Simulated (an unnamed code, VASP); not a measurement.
# YAu: VASP beside the unnamed code

Wanted: the spread between two codes on one cell, functional and k mesh. The cell is taken from a series of runs on this material, whose earlier steps may have relaxed, scaled, displaced or heated it; both programs get it as it stands.

Calculated with the unnamed code; plane waves, with VASP 6.6.1 beside it; PBEsol.

## Step 1: Set-up

It takes space group Pm-3m (No. 221, cubic). The conventional cell has a = 3.548 Å, b = 3.548 Å, c = 3.548 Å, α = 90.00°, β = 90.00°, γ = 90.00°. Y has 8 Au at 3.07 Å nearest. Nearest to Au lie 8 Y at 3.07 Å. Farther neighbours are not listed.

## Step 2: VASP: zone-centre phonons, PBEsol

Second derivatives magnify differences that forces hide, and they need a tight electronic threshold.

Lines of VASP's logs that name or quote its potential files are left out.

Input file INCAR:

```
SYSTEM = YAu
PREC = Accurate
ENCUT = 500
EDIFF = 1E-08
NELM = 120
ISMEAR = -1
SIGMA = 0.1
LREAL = .FALSE.
ALGO = Normal
GGA = PS
NBANDS = 17
LASPH = .TRUE.
LORBIT = 11
LWAVE = .FALSE.
LCHARG = .FALSE.
ISIF = 2
IBRION = 8
GGA_COMPAT = .FALSE.
KPAR = 2
```

Input file POSCAR:

```
YAu
1.0
    3.5476576154      0.0000000000      0.0000000000
    0.0000000000      3.5476576154      0.0000000000
    0.0000000000      0.0000000000      3.5476576154
Y Au
1 1
Direct
    0.5000000000      0.5000000000      0.5000000000
    0.0000000000      0.0000000000      0.0000000000
```

Input file KPOINTS:

```
Automatic mesh
0
Gamma
16 16 16
0 0 0
```

The projector-augmented-wave data sets are Y_sv and Au (PBE family, release 64).

Launch:

```console
$ mpirun -np 2 vasp_std
```

Numbers of over 12 decimals in the logs are rounded to 6 here.

Output:

```text
[banner, memory and clock lines left out]
running    2 mpi-ranks, on    1 nodes
 distrk:  each k-point on    1 cores,    2 groups
 distr:  one band on    1 cores,    1 groups

 POSCAR found type information on POSCAR Y Au
 POSCAR found :  2 types and       2 ions
|                                                                             |
|               ----> ADVICE to this user running VASP <----                  |
|                                                                             |
|     You enforced a specific xc type in the INCAR file but a different       |
|     [... a line on the potential file left out ...]
|     I HOPE YOU KNOW WHAT YOU ARE DOING!                                     |
|                                                                             |

 LDA part: xc-table for (Slater+PW92), standard interpolation
 POSCAR, INCAR and KPOINTS ok, starting setup
 FFT: planning ... GRIDC
 FFT: planning ... GRID_SOFT
 FFT: planning ... GRID
 WAVECAR not read
 entering main loop
       N       E                     dE             d eps       ncg     rms          rms(c)
DAV:   1     0.972369011293E+02    0.97237E+02   -0.11197E+04  5842   0.121E+03
DAV:   2    -0.928334007612E+01   -0.10652E+03   -0.10339E+03  7275   0.265E+02
DAV:   3    -0.133003533518E+02   -0.40170E+01   -0.39789E+01  7901   0.399E+01
DAV:   4    -0.134118551425E+02   -0.11150E+00   -0.11129E+00  6988   0.548E+00
DAV:   5    -0.134140302405E+02   -0.21751E-02   -0.21747E-02  7351   0.657E-01    0.346E+01
DAV:   6    -0.126597944414E+02    0.75424E+00   -0.23058E+00  5702   0.113E+01    0.183E+01
DAV:   7    -0.125158295105E+02    0.14396E+00   -0.47056E-01  6698   0.428E+00    0.753E+00
DAV:   8    -0.125119527192E+02    0.38768E-02   -0.12162E-01  7230   0.250E+00    0.107E+00
DAV:   9    -0.125067558129E+02    0.51969E-02   -0.28906E-02  6037   0.121E+00    0.374E-01
DAV:  10    -0.125066341150E+02    0.12170E-03   -0.12663E-03  6157   0.241E-01    0.646E-02
DAV:  11    -0.125066463771E+02   -0.12262E-04   -0.61211E-05  6949   0.610E-02    0.629E-02
DAV:  12    -0.125066486690E+02   -0.22919E-05   -0.17995E-05  6141   0.324E-02    0.189E-02
DAV:  13    -0.125066481278E+02    0.54120E-06   -0.14258E-06  6199   0.923E-03    0.451E-03
DAV:  14    -0.125066480822E+02    0.45622E-07   -0.61108E-08  7368   0.188E-03    0.528E-04
DAV:  15    -0.125066480723E+02    0.99021E-08   -0.17758E-09  3127   0.345E-04
   1 F= -.12506648E+02 E0= -.12486485E+02  d E =-.403257E-01
 Linear response reoptimize wavefunctions to high precision
DAV:   1    -0.125066480622E+02    0.10153E-07   -0.12146E-09  3582   0.216E-04
DAV:   2    -0.125066480622E+02   -0.68212E-11   -0.25029E-10  2960   0.970E-05
 Linear response DOF=           2
 Linear response progress:
  Degree of freedom:   1/  2
       N       E                     dE             d eps       ncg     rms          rms(c)
RMM:   1    -0.287230273831E+00   -0.28723E+00    0.43858E+00 15799   0.114E+01
RMM:   2    -0.271698551330E+00    0.15532E-01   -0.16847E-01 21885   0.194E+00    0.208E-01
RMM:   3    -0.273349131533E+00   -0.16506E-02   -0.10240E-02 24727   0.463E-01    0.122E-01
RMM:   4    -0.273828409003E+00   -0.47928E-03   -0.14691E-03 27744   0.165E-01    0.370E-02
RMM:   5    -0.273849205062E+00   -0.20796E-04   -0.27041E-04 31103   0.601E-02    0.183E-02
RMM:   6    -0.273709411719E+00    0.13979E-03   -0.52873E-05 29445   0.288E-02    0.354E-03
RMM:   7    -0.273697345700E+00    0.12066E-04   -0.13265E-05 29750   0.118E-02    0.231E-03
RMM:   8    -0.273669448792E+00    0.27897E-04   -0.60444E-06 31582   0.592E-03    0.409E-04
RMM:   9    -0.273665196585E+00    0.42522E-05   -0.98085E-06 32264   0.307E-03    0.326E-04
RMM:  10    -0.273661441925E+00    0.37547E-05   -0.53710E-06 32012   0.201E-03    0.108E-04
RMM:  11    -0.273660396647E+00    0.10453E-05   -0.29201E-06 32985   0.143E-03    0.821E-05
RMM:  12    -0.273660408111E+00   -0.11464E-07   -0.18470E-06 32732   0.112E-03    0.900E-05
RMM:  13    -0.273660964704E+00   -0.55659E-06   -0.13252E-06 32293   0.923E-04    0.167E-04
RMM:  14    -0.273659710424E+00    0.12543E-05   -0.79017E-07 29536   0.817E-04    0.750E-05
RMM:  15    -0.273659820236E+00   -0.10981E-06   -0.56020E-07 33679   0.679E-04    0.103E-04
RMM:  16    -0.273659749843E+00    0.70393E-07   -0.24650E-07 32762   0.591E-04    0.115E-04
RMM:  17    -0.273660078207E+00   -0.32836E-06   -0.53069E-08 29781   0.526E-04    0.166E-04
RMM:  18    -0.273659728493E+00    0.34971E-06    0.17216E-07 28664   0.471E-04    0.150E-04
RMM:  19    -0.273659559633E+00    0.16886E-06    0.26037E-07 31633   0.421E-04    0.152E-04
RMM:  20    -0.273659558970E+00    0.66359E-09    0.39152E-07 29497   0.376E-04    0.168E-04
 first order change of Fermi-energy  -0.41792E-04
 force on displaced ion       1 direction 1 :  -2.500  -0.000  -0.000
 Linear response progress:
  Degree of freedom:   2/  2
       N       E                     dE             d eps       ncg     rms          rms(c)
RMM:   1    -0.287910598294E+00   -0.28791E+00   -0.24916E-01 26158   0.303E+00
RMM:   2    -0.287291024466E+00    0.61957E-03   -0.15226E-02 22829   0.625E-01    0.224E-01
RMM:   3    -0.287156809997E+00    0.13421E-03   -0.83198E-04 23495   0.146E-01    0.132E-01
RMM:   4    -0.287501392495E+00   -0.34458E-03   -0.70298E-04 24360   0.130E-01    0.179E-02
RMM:   5    -0.287473653660E+00    0.27739E-04   -0.84581E-05 23964   0.460E-02    0.126E-02
RMM:   6    -0.287490493310E+00   -0.16840E-04   -0.14546E-05 26204   0.173E-02    0.332E-03
RMM:   7    -0.287444414060E+00    0.46079E-04   -0.25492E-06 27681   0.490E-03    0.872E-04
RMM:   8    -0.287439428237E+00    0.49858E-05   -0.42790E-07 27769   0.211E-03    0.491E-04
RMM:   9    -0.287434543984E+00    0.48843E-05    0.10595E-07 28963   0.819E-04    0.250E-04
RMM:  10    -0.287435990728E+00   -0.14467E-05    0.87881E-08 28987   0.403E-04    0.105E-04
RMM:  11    -0.287437348981E+00   -0.13583E-05    0.22930E-08 28969   0.214E-04    0.215E-05
RMM:  12    -0.287437167102E+00    0.18188E-06    0.40948E-08 29412   0.862E-05    0.932E-06
RMM:  13    -0.287437135216E+00    0.31886E-07    0.12144E-08 29919   0.438E-05    0.514E-06
RMM:  14    -0.287437135024E+00    0.19246E-09    0.46778E-09 29238   0.226E-05    0.702E-06
 first order change of Fermi-energy  -0.60119E-04
 force on displaced ion       2 direction 1 :  -2.496   0.000   0.000
 Linear response finished
```

From OUTCAR (step 2):

```text
ion  position               nearest neighbor table
   1  0.500  0.500  0.500-   2 3.07   2 3.07   2 3.07   2 3.07   2 3.07   2 3.07   2 3.07   2 3.07

  LATTYP: Found a simple cubic cell.
 ALAT       =     3.5476576154

 Subroutine GETGRP returns: Found 48 space group operations
 (whereof 48 operations were pure point group operations)

The static configuration has the point symmetry O_h .

 Found    165 irreducible k-points:

   k-points           NKPTS =    165   k-points in BZ     NKDIM =    165   number of bands    NBANDS=     17

   dimension x,y,z NGX =    28 NGY =   28 NGZ =   28
   dimension x,y,z NGXF=    56 NGYF=   56 NGZF=   56

   ENCUT  =  500.0 eV  36.75 Ry    6.06 a.u.   6.47  6.47  6.47*2*pi/ulx,y,z

   NELECT =      22.0000    total number of electrons

 k-points in reciprocal lattice and weights: Automatic mesh
   0.00000000  0.00000000  0.00000000       0.000
   0.06250000  0.00000000  0.00000000       0.001
   0.12500000  0.00000000  0.00000000       0.001
   0.18750000  0.00000000  0.00000000       0.001
   0.25000000  0.00000000  0.00000000       0.001
   0.31250000  0.00000000  0.00000000       0.001
   0.37500000  0.00000000  0.00000000       0.001
   0.43750000  0.00000000  0.00000000       0.001
   0.50000000  0.00000000  0.00000000       0.001
[...]
0.50000000  0.50000000  0.43750000       0.001
   0.50000000  0.50000000  0.50000000       0.000

 average (electrostatic) potential at core
       1 -34.4578       2 -67.7536

  Total       -0.0065241     -0.0065241     -0.0065241      0.0000000      0.0000000     -0.0000000
  in kB       -0.2341041     -0.2341041     -0.2341041      0.0000000      0.0000000     -0.0000000
  external PRESSURE =      -0.2341041 kB  Pullay stress =       0.0000000 kB

  energy-cutoff  :      500.00
  volume of cell :       44.65
      direct lattice vectors                 reciprocal lattice vectors
     3.547657615  0.000000000  0.000000000     0.281876130  0.000000000  0.000000000
     0.000000000  3.547657615  0.000000000     0.000000000  0.281876130  0.000000000
     0.000000000  0.000000000  3.547657615     0.000000000  0.000000000  0.281876130

 POSITION                                       TOTAL-FORCE (eV/Angst)
 -----------------------------------------------------------------------------------
      1.77383      1.77383      1.77383         0.000000      0.000000      0.000000
      0.00000      0.00000      0.00000         0.000000      0.000000      0.000000
 -----------------------------------------------------------------------------------
    total drift:                               -0.000000      0.000000      0.000000

 Eigenvectors and eigenvalues of the dynamical matrix
 ----------------------------------------------------

   1 f  =    3.157502 THz    19.839169 2PiTHz  105.322924 cm-1    13.058372 meV
             X         Y         Z           dx          dy          dz
      1.773829  1.773829  1.773829    -0.830242   -0.000000   -0.000000
      0.000000  0.000000  0.000000     0.557403   -0.000000    0.000000

   2 f  =    3.157502 THz    19.839169 2PiTHz  105.322924 cm-1    13.058372 meV
             X         Y         Z           dx          dy          dz
      1.773829  1.773829  1.773829     0.000000   -0.000000    0.830242
      0.000000  0.000000  0.000000     0.000000    0.000000   -0.557403

   3 f  =    3.157502 THz    19.839169 2PiTHz  105.322924 cm-1    13.058372 meV
             X         Y         Z           dx          dy          dz
      1.773829  1.773829  1.773829    -0.000000   -0.830242   -0.000000
      0.000000  0.000000  0.000000     0.000000    0.557403    0.000000

   4 f/i=    0.001027 THz     0.006451 2PiTHz    0.034247 cm-1     0.004246 meV
             X         Y         Z           dx          dy          dz
      1.773829  1.773829  1.773829    -0.000000    0.557403    0.000000
      0.000000  0.000000  0.000000     0.000000    0.830242    0.000000

   5 f/i=    0.001027 THz     0.006451 2PiTHz    0.034247 cm-1     0.004246 meV
             X         Y         Z           dx          dy          dz
      1.773829  1.773829  1.773829    -0.557403   -0.000000    0.000000
      0.000000  0.000000  0.000000    -0.830242   -0.000000    0.000000

   6 f/i=    0.001027 THz     0.006451 2PiTHz    0.034247 cm-1     0.004246 meV
             X         Y         Z           dx          dy          dz
      1.773829  1.773829  1.773829    -0.000000    0.000000   -0.557403
      0.000000  0.000000  0.000000    -0.000000    0.000000   -0.830242

 ELASTIC MODULI CONTR FROM IONIC RELAXATION (kBar)
 Direction    XX          YY          ZZ          XY          YZ          ZX
 --------------------------------------------------------------------------------
 XX           0.0000      0.0000      0.0000      0.0000      0.0000      0.0000
 YY           0.0000      0.0000      0.0000      0.0000      0.0000      0.0000
 ZZ           0.0000      0.0000      0.0000      0.0000      0.0000      0.0000
 XY           0.0000      0.0000      0.0000      0.0000      0.0000      0.0000
 YZ           0.0000      0.0000      0.0000      0.0000      0.0000      0.0000
 ZX           0.0000      0.0000      0.0000      0.0000      0.0000      0.0000
 --------------------------------------------------------------------------------
```

(Part 1 of 2 ends here.)

[Lines on the potential files, build, host, timing and source positions are cut from VASP's logs without a mark.]

[Logs are printed without paths, hosts, clocks, repeated set-up lines and the standing remarks that a program may print on its own settings, such as how far it seeks lower states.]

[Hosts, paths, dates, database ids (printed as entryN), source tags and the programs' standing remarks are cut or masked in the printed files.]

[VASP runs that did not converge can be left out without a line of their own.]
